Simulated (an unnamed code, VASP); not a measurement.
**Si2Ni: VASP beside the unnamed code**

Wanted: the spread between two codes on one cell, functional and k mesh. The cell is taken from a series of runs on this material, whose earlier steps may have relaxed, scaled, displaced or heated it; both programs get it as it stands.

Method: plane waves, with VASP 6.6.1 beside it; PBEsol, in the unnamed code.

### 1. Starting point

Symmetry: Immm, No. 71, orthorhombic system. Conventional cell: a = 3.815 Å, b = 3.849 Å, c = 5.347 Å, α = 90.00°, β = 90.00°, γ = 90.00°. Nearest to Si lie 4 Ni at 2.33 to 2.34 Å. Ni has 8 Si at 2.33 to 2.34 Å nearest. Farther neighbours are not listed.

As a file:

```cif
data_structure
_symmetry_space_group_name_H-M 'P 1'
_symmetry_Int_Tables_number 1
_cell_length_a 3.8065
_cell_length_b 3.8065
_cell_length_c 3.8491
_cell_angle_alpha 59.628
_cell_angle_beta 59.628
_cell_angle_gamma 60.147
_cell_volume 39.26
loop_
_atom_site_label
_atom_site_type_symbol
_atom_site_fract_x
_atom_site_fract_y
_atom_site_fract_z
_atom_site_occupancy
Si1 Si 0.24895 0.24895 0.25105 1
Si2 Si 0.75105 0.75105 0.74895 1
Ni3 Ni 0.00000 0.00000 0.00000 1
```

### 2. VASP: zone-centre phonons, PBEsol

Second derivatives magnify differences that forces hide, and they need a tight electronic threshold.

Lines of VASP's logs that name or quote its potential files are left out.

INCAR reads:

```
SYSTEM = Si2Ni
PREC = Accurate
ENCUT = 600
EDIFF = 1E-08
NELM = 120
ISMEAR = 1
SIGMA = 0.2
LREAL = .FALSE.
ALGO = Normal
GGA = PS
NBANDS = 15
LASPH = .TRUE.
LORBIT = 11
LWAVE = .FALSE.
LCHARG = .FALSE.
ISIF = 2
IBRION = 8
GGA_COMPAT = .FALSE.
KPAR = 2
```

POSCAR reads:

```
Si2Ni
1.0
    0.0121073513      2.7096342880      2.6733516694
    2.7096342880      0.0121073513      2.6733516694
    2.7217416393      2.7217416393      0.0000000000
Si Ni
2 1
Direct
    0.2489471983      0.2489471983      0.2510528017
    0.7510528017      0.7510528017      0.7489471983
    0.0000000000      0.0000000000      0.0000000000
```

KPOINTS reads:

```
Automatic mesh
0
Gamma
16 16 16
0 0 0
```

Potentials, in the order of the species: Si and Ni (PBE family, release 64).

The run is started by

```
$ mpirun -np 2 vasp_std
```

Numbers of over 12 decimals in the logs are rounded to 6 here.

What it wrote:

```text
[banner, memory and clock lines left out]
running    2 mpi-ranks, on    1 nodes
 distrk:  each k-point on    1 cores,    2 groups
 distr:  one band on    1 cores,    1 groups

 POSCAR found type information on POSCAR SiNi
 POSCAR found :  2 types and       3 ions
|                                                                             |
|               ----> ADVICE to this user running VASP <----                  |
|                                                                             |
|     You enforced a specific xc type in the INCAR file but a different       |
|     [... a line on the potential file left out ...]
|     I HOPE YOU KNOW WHAT YOU ARE DOING!                                     |
|                                                                             |

 LDA part: xc-table for (Slater+PW92), standard interpolation
 POSCAR, INCAR and KPOINTS ok, starting setup
 FFT: planning ... GRIDC
 FFT: planning ... GRID_SOFT
 FFT: planning ... GRID
 WAVECAR not read
 entering main loop
       N       E                     dE             d eps       ncg     rms          rms(c)
DAV:   1     0.706939766311E+02    0.70694E+02   -0.86194E+03 18686   0.138E+03
DAV:   2    -0.171957508689E+02   -0.87890E+02   -0.81076E+02 19981   0.241E+02
DAV:   3    -0.211909324409E+02   -0.39952E+01   -0.39035E+01 24190   0.555E+01
DAV:   4    -0.212600617867E+02   -0.69129E-01   -0.69031E-01 22049   0.680E+00
DAV:   5    -0.212618073489E+02   -0.17456E-02   -0.17453E-02 24867   0.116E+00    0.172E+01
DAV:   6    -0.262579227076E+02   -0.49961E+01   -0.48105E+01 20108   0.167E+02    0.258E+01
DAV:   7    -0.191341902980E+02    0.71237E+01   -0.14375E+01 23406   0.103E+02    0.406E+00
DAV:   8    -0.190316322733E+02    0.10256E+00   -0.20325E+00 27003   0.230E+01    0.271E+00
DAV:   9    -0.189825966140E+02    0.49036E-01   -0.28982E-01 23094   0.100E+01    0.703E-01
DAV:  10    -0.189796479123E+02    0.29487E-02   -0.11092E-02 26049   0.221E+00    0.302E-01
DAV:  11    -0.189794774908E+02    0.17042E-03   -0.11373E-03 29125   0.345E-01    0.605E-02
DAV:  12    -0.189794967256E+02   -0.19235E-04   -0.39809E-05 22891   0.685E-02    0.259E-02
DAV:  13    -0.189794908238E+02    0.59019E-05   -0.17813E-05 24784   0.108E-01    0.536E-03
DAV:  14    -0.189794908010E+02    0.22784E-07   -0.15666E-06 21178   0.112E-02    0.287E-03
DAV:  15    -0.189794908254E+02   -0.24407E-07   -0.22130E-07 26835   0.106E-02    0.338E-04
DAV:  16    -0.189794908570E+02   -0.31611E-07   -0.28307E-08 18768   0.132E-03    0.284E-04
DAV:  17    -0.189794908617E+02   -0.46966E-08   -0.29714E-10 12395   0.321E-04
   1 F= -.18979491E+02 E0= -.18979353E+02  d E =-.413511E-03
 Linear response reoptimize wavefunctions to high precision
DAV:   1    -0.189794908664E+02   -0.46891E-08   -0.39380E-10 13214   0.480E-04
DAV:   2    -0.189794908664E+02   -0.35470E-10   -0.20508E-10 11030   0.126E-04
 Linear response DOF=           4
 Linear response progress:
  Degree of freedom:   1/  4
       N       E                     dE             d eps       ncg     rms          rms(c)
RMM:   1    -0.201347762234E-01   -0.20135E-01    0.29027E-02155486   0.121E+00
RMM:   2    -0.175536144671E-01    0.25812E-02   -0.10493E-03 91435   0.528E-01    0.913E-02
RMM:   3    -0.177273904688E-01   -0.17378E-03   -0.43750E-04103623   0.148E-01    0.500E-02
RMM:   4    -0.178741237520E-01   -0.14673E-03   -0.60678E-05 97976   0.569E-02    0.798E-03
RMM:   5    -0.178629065518E-01    0.11217E-04   -0.39971E-06107462   0.150E-02    0.474E-03
RMM:   6    -0.178492904368E-01    0.13616E-04   -0.59427E-07109016   0.537E-03    0.692E-04
RMM:   7    -0.178537655718E-01   -0.44751E-05   -0.43636E-08104724   0.193E-03    0.532E-04
RMM:   8    -0.178535329370E-01    0.23263E-06   -0.47109E-08102526   0.875E-04    0.343E-04
RMM:   9    -0.178523679954E-01    0.11649E-05    0.31518E-09105189   0.401E-04    0.538E-05
RMM:  10    -0.178524284937E-01   -0.60498E-07    0.13103E-09111239   0.112E-04    0.146E-05
RMM:  11    -0.178523575303E-01    0.70963E-07   -0.74071E-10112347   0.378E-05    0.615E-06
RMM:  12    -0.178523580622E-01   -0.53190E-09   -0.17331E-09112801   0.135E-05    0.225E-06
 first order change of Fermi-energy  -0.40357E-05
 force on displaced ion       1 direction 1 :  -7.880   0.213  -0.001
 Linear response progress:
  Degree of freedom:   2/  4
       N       E                     dE             d eps       ncg     rms          rms(c)
RMM:   1    -0.200976501490E-01   -0.20098E-01    0.31641E-02 46508   0.121E+00
RMM:   2    -0.176241153799E-01    0.24735E-02   -0.12159E-03 27723   0.523E-01    0.935E-02
RMM:   3    -0.177785206793E-01   -0.15441E-03   -0.42613E-04 31191   0.147E-01    0.509E-02
RMM:   4    -0.179292225025E-01   -0.15070E-03   -0.60355E-05 29685   0.567E-02    0.854E-03
RMM:   5    -0.179198515700E-01    0.93709E-05   -0.39663E-06 30268   0.195E-02    0.647E-03
RMM:   6    -0.179127557553E-01    0.70958E-05   -0.14064E-06 27282   0.144E-02    0.466E-03
RMM:   7    -0.179064480581E-01    0.63077E-05   -0.32621E-07 29531   0.715E-03    0.623E-04
RMM:   8    -0.179106434283E-01   -0.41954E-05   -0.63107E-08 32172   0.205E-03    0.440E-04
RMM:   9    -0.179095507977E-01    0.10926E-05   -0.47427E-09 33124   0.618E-04    0.110E-04
RMM:  10    -0.179091290245E-01    0.42177E-06    0.10537E-09 34761   0.191E-04    0.275E-05
RMM:  11    -0.179091266298E-01    0.23946E-08   -0.62195E-10 32944   0.612E-05    0.941E-06
 first order change of Fermi-energy  -0.15161E-01
 force on displaced ion       1 direction 3 :  -0.000  -0.000  -8.380
 Linear response progress:
  Degree of freedom:   3/  4
       N       E                     dE             d eps       ncg     rms          rms(c)
RMM:   1    -0.192103297358E+00   -0.19210E+00   -0.11155E-01 51704   0.255E+00
RMM:   2    -0.188041943282E+00    0.40614E-02   -0.24489E-03 46791   0.617E-01    0.204E-01
RMM:   3    -0.187865075824E+00    0.17687E-03   -0.32923E-04 52034   0.137E-01    0.120E-01
RMM:   4    -0.188465947654E+00   -0.60087E-03   -0.37585E-04 55042   0.136E-01    0.762E-03
RMM:   5    -0.188424151160E+00    0.41796E-04   -0.64719E-06 56709   0.252E-02    0.436E-03
RMM:   6    -0.188411097870E+00    0.13053E-04   -0.60437E-07 56926   0.671E-03    0.209E-03
RMM:   7    -0.188406009797E+00    0.50881E-05   -0.96809E-08 49997   0.381E-03    0.698E-04
RMM:   8    -0.188399325590E+00    0.66842E-05   -0.18015E-08 58897   0.107E-03    0.239E-04
RMM:   9    -0.188397291416E+00    0.20342E-05   -0.18234E-09 52497   0.424E-04    0.920E-05
RMM:  10    -0.188396985624E+00    0.30579E-06   -0.11308E-09 53932   0.238E-04    0.305E-05
RMM:  11    -0.188396884687E+00    0.10094E-06   -0.54888E-10 60358   0.775E-05    0.735E-06
RMM:  12    -0.188396889338E+00   -0.46513E-08   -0.53357E-10 60726   0.207E-05    0.541E-06
 first order change of Fermi-energy  -0.80424E-04
 force on displaced ion       3 direction 1 : -10.151   0.252   0.000
 Linear response progress:
  Degree of freedom:   4/  4
       N       E                     dE             d eps       ncg     rms          rms(c)
RMM:   1    -0.191835116147E+00   -0.19184E+00   -0.11083E-01 29344   0.254E+00
RMM:   2    -0.187947027727E+00    0.38881E-02   -0.24248E-03 26439   0.614E-01    0.203E-01
RMM:   3    -0.187774273172E+00    0.17275E-03   -0.32452E-04 29416   0.137E-01    0.120E-01
RMM:   4    -0.188385613969E+00   -0.61134E-03   -0.37409E-04 30947   0.135E-01    0.763E-03
RMM:   5    -0.188343671355E+00    0.41943E-04   -0.65763E-06 31896   0.256E-02    0.524E-03
RMM:   6    -0.188337204714E+00    0.64666E-05   -0.65134E-07 28279   0.929E-03    0.373E-03
RMM:   7    -0.188321635447E+00    0.15569E-04   -0.29501E-07 32066   0.516E-03    0.615E-04
RMM:   8    -0.188316580947E+00    0.50545E-05   -0.12848E-08 33140   0.102E-03    0.257E-04
RMM:   9    -0.188313942002E+00    0.26389E-05   -0.57668E-10 31811   0.274E-04    0.393E-05
RMM:  10    -0.188313554394E+00    0.38761E-06    0.45513E-10 33787   0.821E-05    0.134E-05
RMM:  11    -0.188313536268E+00    0.18126E-07    0.10136E-09 33473   0.322E-05    0.453E-06
RMM:  12    -0.188313483833E+00    0.52436E-07    0.38904E-10 34283   0.114E-05    0.119E-06
RMM:  13    -0.188313491944E+00   -0.81114E-08   -0.77565E-10 32591   0.586E-06    0.387E-07
 first order change of Fermi-energy  -0.47691E-03
 force on displaced ion       3 direction 3 :  -0.000  -0.000 -10.012
 Linear response finished
```

OUTCAR, selected parts (step 2):

```text
ion  position               nearest neighbor table
   1  0.249  0.249  0.251-   3 2.33   3 2.33   3 2.34   3 2.34   2 2.66   2 2.68   2 2.71   2 2.71
                             2 2.71   2 2.71
   2  0.751  0.751  0.749-   3 2.33   3 2.33   3 2.34   3 2.34   1 2.66   1 2.68   1 2.71   1 2.71
                             1 2.71   1 2.71
   3  0.000  0.000  0.000-   2 2.33   2 2.33   1 2.33   1 2.33   2 2.34   1 2.34   2 2.34   1 2.34

  LATTYP: Found a body centered orthorhombic cell.
 ALAT       =     3.8148791787
 B/A-ratio  =     1.0089766305
 C/A-ratio  =     1.4015393642

 Subroutine GETGRP returns: Found  8 space group operations
 (whereof  8 operations were pure point group operations)

The static configuration has the point symmetry D_2h.

 Found    621 irreducible k-points:

   k-points           NKPTS =    621   k-points in BZ     NKDIM =    621   number of bands    NBANDS=     15

   dimension x,y,z NGX =    30 NGY =   30 NGZ =   32
   dimension x,y,z NGXF=    60 NGYF=   60 NGZF=   64

   ENCUT  =  600.0 eV  44.10 Ry    6.64 a.u.   7.60  7.60  7.69*2*pi/ulx,y,z

   NELECT =      18.0000    total number of electrons

 k-points in reciprocal lattice and weights: Automatic mesh
   0.00000000  0.00000000  0.00000000       0.000
   0.06250000  0.00000000  0.00000000       0.001
   0.12500000  0.00000000  0.00000000       0.001
   0.18750000  0.00000000  0.00000000       0.001
   0.25000000  0.00000000  0.00000000       0.001
   0.31250000  0.00000000  0.00000000       0.001
   0.37500000  0.00000000  0.00000000       0.001
   0.43750000  0.00000000  0.00000000       0.001
   0.50000000  0.00000000  0.00000000       0.000
[...]
0.25000000  0.25000000  0.50000000       0.000
  -0.25000000  0.25000000  0.50000000       0.000

 average (electrostatic) potential at core
       1 -79.5559       2 -79.5559       3 -82.0660

  Total       -0.1350601     -0.1350601      0.0291868     -0.1681500      0.0000000      0.0000000
  in kB       -5.5123770     -5.5123770      1.1912368     -6.8629165      0.0000000      0.0000000
  external PRESSURE =      -3.2778390 kB  Pullay stress =       0.0000000 kB

  energy-cutoff  :      600.00
  volume of cell :       39.26
      direct lattice vectors                 reciprocal lattice vectors
     0.012107351  2.709634288  2.673351669    -0.185354961  0.185354961  0.187031136
     2.709634288  0.012107351  2.673351669     0.185354961 -0.185354961  0.187031136
     2.721741639  2.721741639  0.000000000     0.183705901  0.183705901 -0.187031136

 POSITION                                       TOTAL-FORCE (eV/Angst)
 -----------------------------------------------------------------------------------
      1.36087      1.36087      1.33105        -0.000000     -0.000000     -0.001358
      4.08261      4.08261      4.01566         0.000000      0.000000      0.001358
      0.00000      0.00000      0.00000         0.000000     -0.000000      0.000000
 -----------------------------------------------------------------------------------
    total drift:                                0.000000      0.000000     -0.000000

 Eigenvectors and eigenvalues of the dynamical matrix
 ----------------------------------------------------

   1 f  =   10.110392 THz    63.525467 2PiTHz  337.246377 cm-1    41.813203 meV
             X         Y         Z           dx          dy          dz
      1.360871  1.360871  1.331047    -0.000000    0.000000    0.707107
      4.082612  4.082612  4.015657     0.000000   -0.000000   -0.707107
      0.000000  0.000000  0.000000    -0.000000    0.000000    0.000000

   2 f  =    9.774699 THz    61.416245 2PiTHz  326.048862 cm-1    40.424889 meV
             X         Y         Z           dx          dy          dz
      1.360871  1.360871  1.331047     0.500000   -0.500000    0.000000
      4.082612  4.082612  4.015657    -0.500000    0.500000   -0.000000
      0.000000  0.000000  0.000000    -0.000000    0.000000    0.000000

   3 f  =    9.509236 THz    59.748289 2PiTHz  317.193954 cm-1    39.327020 meV
             X         Y         Z           dx          dy          dz
      1.360871  1.360871  1.331047     0.500000    0.500000   -0.000000
      4.082612  4.082612  4.015657    -0.500000   -0.500000    0.000000
      0.000000  0.000000  0.000000     0.000000   -0.000000    0.000000

   4 f  =    9.414625 THz    59.153833 2PiTHz  314.038087 cm-1    38.935743 meV
             X         Y         Z           dx          dy          dz
      1.360871  1.360871  1.331047     0.357507   -0.357507   -0.000000
      4.082612  4.082612  4.015657     0.357507   -0.357507    0.000000
      0.000000  0.000000  0.000000    -0.494346    0.494346    0.000000

   5 f  =    9.237264 THz    58.039441 2PiTHz  308.121958 cm-1    38.202237 meV
             X         Y         Z           dx          dy          dz
      1.360871  1.360871  1.331047     0.000000    0.000000    0.505659
      4.082612  4.082612  4.015657     0.000000    0.000000    0.505659
      0.000000  0.000000  0.000000     0.000000    0.000000   -0.699012

   6 f  =    9.177793 THz    57.665775 2PiTHz  306.138225 cm-1    37.956285 meV
             X         Y         Z           dx          dy          dz
      1.360871  1.360871  1.331047     0.357288    0.357288   -0.000000
      4.082612  4.082612  4.015657     0.357288    0.357288    0.000000
      0.000000  0.000000  0.000000    -0.494662   -0.494662    0.000000

   7 f/i=    0.002590 THz     0.016276 2PiTHz    0.086405 cm-1     0.010713 meV
             X         Y         Z           dx          dy          dz
      1.360871  1.360871  1.331047     0.349555   -0.349555    0.000000
      4.082612  4.082612  4.015657     0.349555   -0.349555    0.000000
      0.000000  0.000000  0.000000     0.505591   -0.505591    0.000000

   8 f/i=    0.003219 THz     0.020227 2PiTHz    0.107384 cm-1     0.013314 meV
             X         Y         Z           dx          dy          dz
      1.360871  1.360871  1.331047     0.349779    0.349779    0.000000
      4.082612  4.082612  4.015657     0.349779    0.349779   -0.000000
      0.000000  0.000000  0.000000     0.505282    0.505282    0.000000

   9 f/i=    0.003814 THz     0.023964 2PiTHz    0.127220 cm-1     0.015773 meV
             X         Y         Z           dx          dy          dz
      1.360871  1.360871  1.331047     0.000000    0.000000   -0.494276
      4.082612  4.082612  4.015657     0.000000    0.000000   -0.494276
      0.000000  0.000000  0.000000     0.000000    0.000000   -0.715110

 ELASTIC MODULI CONTR FROM IONIC RELAXATION (kBar)
 Direction    XX          YY          ZZ          XY          YZ          ZX
 --------------------------------------------------------------------------------
 XX          -0.0432     -0.0432      0.1016      4.0881      0.0000      0.0000
 YY          -0.0432     -0.0432      0.1016      4.0881      0.0000      0.0000
 ZZ           0.1016      0.1016     -0.2390     -9.6141     -0.0000     -0.0000
 XY           4.0881      4.0881     -9.6141   -386.7940     -0.0000     -0.0000
 YZ           0.0000      0.0000     -0.0000     -0.0000   -388.8026      3.1531
 ZX           0.0000      0.0000     -0.0000     -0.0000      3.1531   -382.8121
 --------------------------------------------------------------------------------
```

This run has no spin polarisation, so a moment on Ni, if there is one, isn't seen. Energies printed during the response cycles are not total energies of the cell.

(Part 1 of 2 ends here.)

[Lines on the potential files, build, host, timing and source positions are cut from VASP's logs without a mark.]

[Logs are printed without paths, hosts, clocks, repeated set-up lines and the standing remarks that a program may print on its own settings, such as how far it seeks lower states.]

[Hosts, paths, dates, database ids (printed as entryN), source tags and the programs' standing remarks are cut or masked in the printed files.]

[VASP runs that did not converge can be left out without a line of their own.]
